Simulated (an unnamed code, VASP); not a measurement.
# Cross-check of TiS2 between VASP and the unnamed code, part 2 of 2

Wanted: the spread between two codes on one cell, functional and k mesh. The cell is taken from a series of runs on this material, whose earlier steps may have relaxed, scaled, displaced or heated it; both programs get it as it stands.

VASP 6.6.1 and the unnamed code.

So far: Starting point; VASP: zone-centre phonons, PBE with D3(BJ).

**3. The unnamed code: zone-centre phonons, PBE with D3(BJ)**

Level of this step: the unnamed code beside VASP: Kohn-Sham DFT, plane waves, PBE with D3(BJ) (unnamed code).

The unnamed code runs on its PAW soft_1 files.

The same cell, functional, mesh and smearing now go to the unnamed code, which takes its cutoff from its data sets.

input.yaml reads:

```yaml
crystal:
  lattice:
    - [3.294609398, 0.0, 0.0]
    - [-1.647304699, 2.8532154343, 0.0]
    - [0.0, 0.0, 5.2867543409]
  atoms:
    - { symbol: S, position: [0.3333333333, 0.6666666667, 0.2720373067] }
    - { symbol: S, position: [0.6666666667, 0.3333333333, 0.7279626933] }
    - { symbol: Ti, position: [0.0, 0.0, 0.0] }
kpoints:
  mp_grid: { grid: [15, 15, 8] }
hamiltonian:
  xc: pbe
  dispersion: d3bj
  pseudopotentials: { kind: paw, paw: { folder: soft_1 } }
scf:
  occupations: { method: methfessel_paxton, width: 0.2 }
output:
  eigenvalues: true
phonons:
  method: dfpt
```

The run is started by

```
$ dft run input.yaml --threads 4 --pin off --max-ram 10240MiB --backend cpu --events-out ev --progress --plain --runs-dir out
```

Numbers of over 12 decimals in the logs are rounded to 6 here.

Output:

```text
Engine: dft, x86_64-unknown-linux-gnu
Pseudopotentials: kind: paw
Pseudopotential: S, paw, valence charge 6, recommended cutoff 420 eV (normal), soft_1/S.paw
Pseudopotential: Ti, paw, valence charge 12, recommended cutoff 420 eV (normal), soft_1/Ti.paw
Functional definition: PBE
  parameter kappa = 0.804
  parameter beta = 0.066725
  exchange = pbe_x(kappa = kappa, mu = beta*pi^2/3)
  correlation = pbe_c(beta = beta)
Crystal: 3 atoms, lattice volume = 49.697 Å³
Basis set: ecut = 420 eV, 989 PW (Γ), exchange–correlation on 48×48×72 points (8 copies of the dense FFT grid, shifted against one another)
Bands: 16, of which v1, the nominal top of the filled ones, is band 12 counted from 1 (11 counted from 0)
Symmetry: 12 space group operations
k-points: 488 of 1800 (irreducible under 2 space group operations, time reversal used)
Non-local potential: S, projectors of the file, l = 0: 2, l = 1: 2, l = 2: 1
Non-local potential: Ti, projectors of the file, l = 0: 3, l = 1: 2, l = 2: 3, l = 3: 1
PAW form: soft (Blöchl's): semilocal exchange-correlation on the pseudo side does not see the compensation charge
PAW one-centre angular grid: S, 110 points (default); XC on 64 Gauss nodes
PAW one-centre angular grid: Ti, 590 points (default); XC on 64 Gauss nodes
Initial density: superposition of atomic densities (chi_scale 0.1, normalization cell, long waves kept (reshape's long-wave potential 0.04 eV rms))
Initial wavefunctions: pseudopotential atomic-orbital guess
Functional: x = pbe(κ = 0.804, μ = 0.219515), c = pbe(β = 0.066725)
SCF iter   1: F=—  HF=-4310.917317 eV  |F-HF|=—  |Δ(HF+E_count)|=         —  Δρ=1.07e-1  dr2=1.74e1  ethr=3.10e-3  ⟨swp⟩=5.3  Hψ=41424  notcnv=0
preconditioner: auto → Kerker (q_TF=auto, 2.417 Å⁻¹)  [metal: Δε(μ)=0.011 eV  Ē_g=6.754 eV  σ=0.200 eV  W_gap=0.05  n_scr=10 (ndim 8)  ℏωp=21.1 eV  f_vac=0.000  D(μ)=1.27/eV (n_scr^D=2)]
SCF iter   2: F=—  HF=-4309.564393 eV  |F-HF|=—  |Δ(HF+E_count)|=    1.35e0  S|Δr|=    0.00e0  Δρ=5.58e-2  dr2=5.70e0  ethr=3.10e-3  ⟨swp⟩=2.8  Hψ=14397  notcnv=0  defer=1
SCF iter   3: F=—  HF=-4308.808966 eV  |F-HF|=—  |Δ(HF+E_count)|=   7.55e-1  S|Δr|=    0.00e0  Δρ=1.11e-2  dr2=1.80e-1  ethr=3.10e-3  ⟨swp⟩=3.1  Hψ=13852  notcnv=0  defer=3
SCF iter   4: F=—  HF=-4308.785112 eV  |F-HF|=—  |Δ(HF+E_count)|=   2.39e-2  S|Δr|=    0.00e0  Δρ=3.79e-3  dr2=9.01e-3  ethr=7.50e-4  ⟨swp⟩=1.7  Hψ=11542  notcnv=0
SCF iter   5: F=—  HF=-4308.785632 eV  |F-HF|=—  |Δ(HF+E_count)|=   5.20e-4  S|Δr|=    0.00e0  Δρ=1.49e-3  dr2=1.48e-3  ethr=3.75e-5  ⟨swp⟩=2.3  Hψ=11729  notcnv=0
SCF iter   6: F=—  HF=-4308.785929 eV  |F-HF|=—  |Δ(HF+E_count)|=   2.97e-4  S|Δr|=    0.00e0  Δρ=3.99e-4  dr2=1.09e-4  ethr=6.15e-6  ⟨swp⟩=2.3  Hψ=11172  notcnv=0
SCF iter   7: F=—  HF=-4308.785952 eV  |F-HF|=—  |Δ(HF+E_count)|=   2.31e-5  S|Δr|=    0.00e0  Δρ=7.58e-5  dr2=3.96e-6  ethr=4.55e-7  ⟨swp⟩=2.5  Hψ=13333  notcnv=0
SCF iter   8: F=—  HF=-4308.785952 eV  |F-HF|=—  |Δ(HF+E_count)|=   6.67e-7  S|Δr|=    0.00e0  Δρ=1.78e-5  dr2=1.95e-7  ethr=1.65e-8  ⟨swp⟩=2.1  Hψ=11504  notcnv=0
SCF iter   9: F=—  HF=-4308.785953 eV  |F-HF|=—  |Δ(HF+E_count)|=   1.17e-6  S|Δr|=    0.00e0  Δρ=6.45e-6  dr2=2.65e-8  ethr=8.11e-10  ⟨swp⟩=2.3  Hψ=11659  notcnv=0
SCF iter  10: F=—  HF=-4308.785953 eV  |F-HF|=—  |Δ(HF+E_count)|=   1.14e-9  S|Δr|=    0.00e0  Δρ=6.66e-7  dr2=1.86e-10  ethr=1.10e-10  ⟨swp⟩=2.2  Hψ=11435  notcnv=0
SCF iter  11: F=—  HF=-4308.785953 eV  |F-HF|=—  |Δ(HF+E_count)|=  2.66e-10  S|Δr|=    0.00e0  Δρ=1.95e-7  dr2=1.67e-11  ethr=1.00e-12  ⟨swp⟩=2.4  Hψ=14084  notcnv=0
SCF iter  12: F=-4308.785953 eV  HF=-4308.785953 eV  |F-HF|=1.82e-12  |Δ(HF+E_count)|=  9.09e-12  S|Δr|=    0.00e0  Δρ=3.73e-8  dr2=7.23e-13  ethr=1.00e-12  ⟨swp⟩=6.6  Hψ=36010  notcnv=0
the search or the solves at the SCF's close seem to have found levels that the self-consistency loop had missed (the run counts 8). By its estimate they hold under 1e-12 electrons; where the run keeps them, the occupations were computed again with them
SCF 1 converged in 12 iterations: F = -4308.785953 eV  dr2 = 7.23e-13
  greatest PAW one-centre occupation: 0.999 electrons in one spin orbital (limit 2), on the Ti atom at site 2 (counted from 0), in its partial waves of l = 0
DFPT response loops at Γ: preconditioner auto → Kerker (q_TF=auto, 2.417 Å⁻¹) (partly filled bands, converged f_vac=0.000); β = 1.00, the filter's whole step (`scf.mixing.beta` (0.50) is not read by the response loops under this deck's `scf.mixing.preconditioner`; to damp them name `kerker` or `kerker_dos`, under which they read `scf.mixing.beta`, and type it under 1.00, their step now; both keys bind the ground state too); Broyden in place of MSR1
SCF converged after 12 iterations
Stability not checked: this state was not tested for a lower state beside it, because cold or Methfessel-Paxton smearing, or corrected tetrahedra, fill the levels in a way that the test cannot read (fill_not_monotonic; see scf.lower_state_search)
Free energy (F): -4308.785953 eV
Harris-Foulkes:  -4308.785953 eV  (|F-HF|=1.82e-12)
Internal energy: -4308.787046 eV  (E = F + TS)
E sigma→0 (E₀):  -4308.786226 eV
Entropy (-TS):   0.001093 eV (0.364 meV/atom)
Fermi energy:    9.887746 eV
--- Per-component energies (eV) ---
  E_band       = -166.597314
  E_kinetic    = 494.803363
  E_local      = -1412.816135  (includes V_loc(G=0)·N_el)
  E_nonlocal   = 128.800611
  E_hartree    = 563.930342
  E_xc         = -296.034016
  E_vxc        = -313.710263  (∫ρ·V_xc dr)
  E_paw        = -2258.383945  (= ΣΔE_a)
  E_vpaw       = -191.535494  (= ΣTr[D̂ρ^β])
  E_aug_tail   = -0.000075  (compensation charges beyond the density's cutoff)
  E_ewald      = -1527.744620
  E_disp       = -1.342570  (pairwise vdW)
  E_smearing   = 0.001093  (= −TS)
  E_closure    = -0.000000  (closes the sum)
  Σ components = -4308.785953   (vs F -4308.785953, Δ=0.00e0)
--- Band table (eV; the first three rows and the last of 488) ---
  k-point 0: bands = [... 8 lower, 7.1088, 10.2023, 10.2023, 10.4430, 10.5323, 10.5323, 10.7441, 13.3254]
  k-point 1: bands = [... 8 lower, 7.1246, 9.7642, 10.1288, 10.1288, 10.5281, 10.5281, 11.1631, 13.4306]
  k-point 2: bands = [... 8 lower, 7.1642, 8.7641, 9.9665, 9.9665, 10.5120, 10.5120, 11.4683, 13.6811]
  k-point 487: bands = [... 8 lower, 6.2175, 6.6936, 7.1698, 7.9906, 11.0006, 11.7169, 12.0448, 13.1082]
--- Phonons (Γ-DFPT): 4 representative perturbations + reference, on 488 of 1800 k-points (Σ response iterations 12) ---
  k mesh reduced under 2 symmetry operations, with k and −k counted as one. Each operation leaves every solved perturbation unchanged. A smaller set is not used because it would not reduce the number of displacements times k-points to solve
  ASR residual: 7.955e-6 → 0.000e0 eV/Å²; symmetrization residual: 5.283e-6 eV/Å²
  pairwise dispersion correction: d3bj (s6 = 1.0, s8 = 0.7875, a1 = 0.4289, a2_bohr = 4.4407), with the weights of each atom's references fixed at the reference crystal's, and the forces and stress that the weights' published response gives there kept as a pressure on the atom's counted neighbours (hamiltonian.dispersion)
  ASR residual per site (eV/Å²): 7.95e-6 7.95e-6 6.45e-6
  Γ frequencies (cm⁻¹): 0.00 0.00 0.00 205.04 205.04 253.21 253.21 364.72 411.00
  non-analytic LO–TO correction: not included (Born effective charges unavailable; polar crystals: no LO–TO splitting at Γ)
```

It took 55 s on 4 threads of Intel Xeon at 2.70GHz, shared host; peak memory 1.4 GiB.

Reading the cycles: dr2 is the Hartree energy of the density residual (eV), the measure of convergence; HF is the Harris–Foulkes estimate of the energy, which meets the free energy F at convergence.

**4. Side by side**

Known differences besides the potentials themselves: the cutoff is 420 eV in the unnamed code and 500 eV in VASP; the unnamed code takes the dispersion share of the force constants at frozen C6 weights, VASP differentiates the full forces; VASP uses finite displacements, the unnamed code perturbation theory. Total energies have different zeros and are not compared.

The two programs side by side:

```csv
quantity,unnamed code,VASP,difference
optical mode 1 to 2 (cm⁻¹),205.0,205.3,-0.13 %
optical mode 3 to 4 (cm⁻¹),253.2,253.2,+0.01 %
optical mode 5 (cm⁻¹),364.7,364.6,+0.04 %
optical mode 6 (cm⁻¹),411.0,412.0,-0.25 %
```

Modes are paired by rising frequency, not by their patterns, so a pair may set unlike modes beside each other; they are those without the splitting of longitudinal modes.

**5. Outcome**

```json
{
 "r.m.s. difference of the optical zone-centre modes, each program's sorted by frequency (zone-centre phonons, PBE with D3(BJ))": "0.46 cm⁻¹"
}
```

The r.m.s. difference of the optical zone-centre modes, each program's sorted by frequency is 0.46 cm⁻¹ (zone-centre phonons, PBE with D3(BJ)). How closely two codes agree says nothing of how well the functional describes the real material.

[Lines on the potential files, build, host, timing and source positions are cut from VASP's logs without a mark.]

[Logs are printed without paths, hosts, clocks, repeated set-up lines and the standing remarks that a program may print on its own settings, such as how far it seeks lower states.]

[Hosts, paths, dates, database ids (printed as entryN), source tags and the programs' standing remarks are cut or masked in the printed files.]

[VASP runs that did not converge can be left out without a line of their own.]
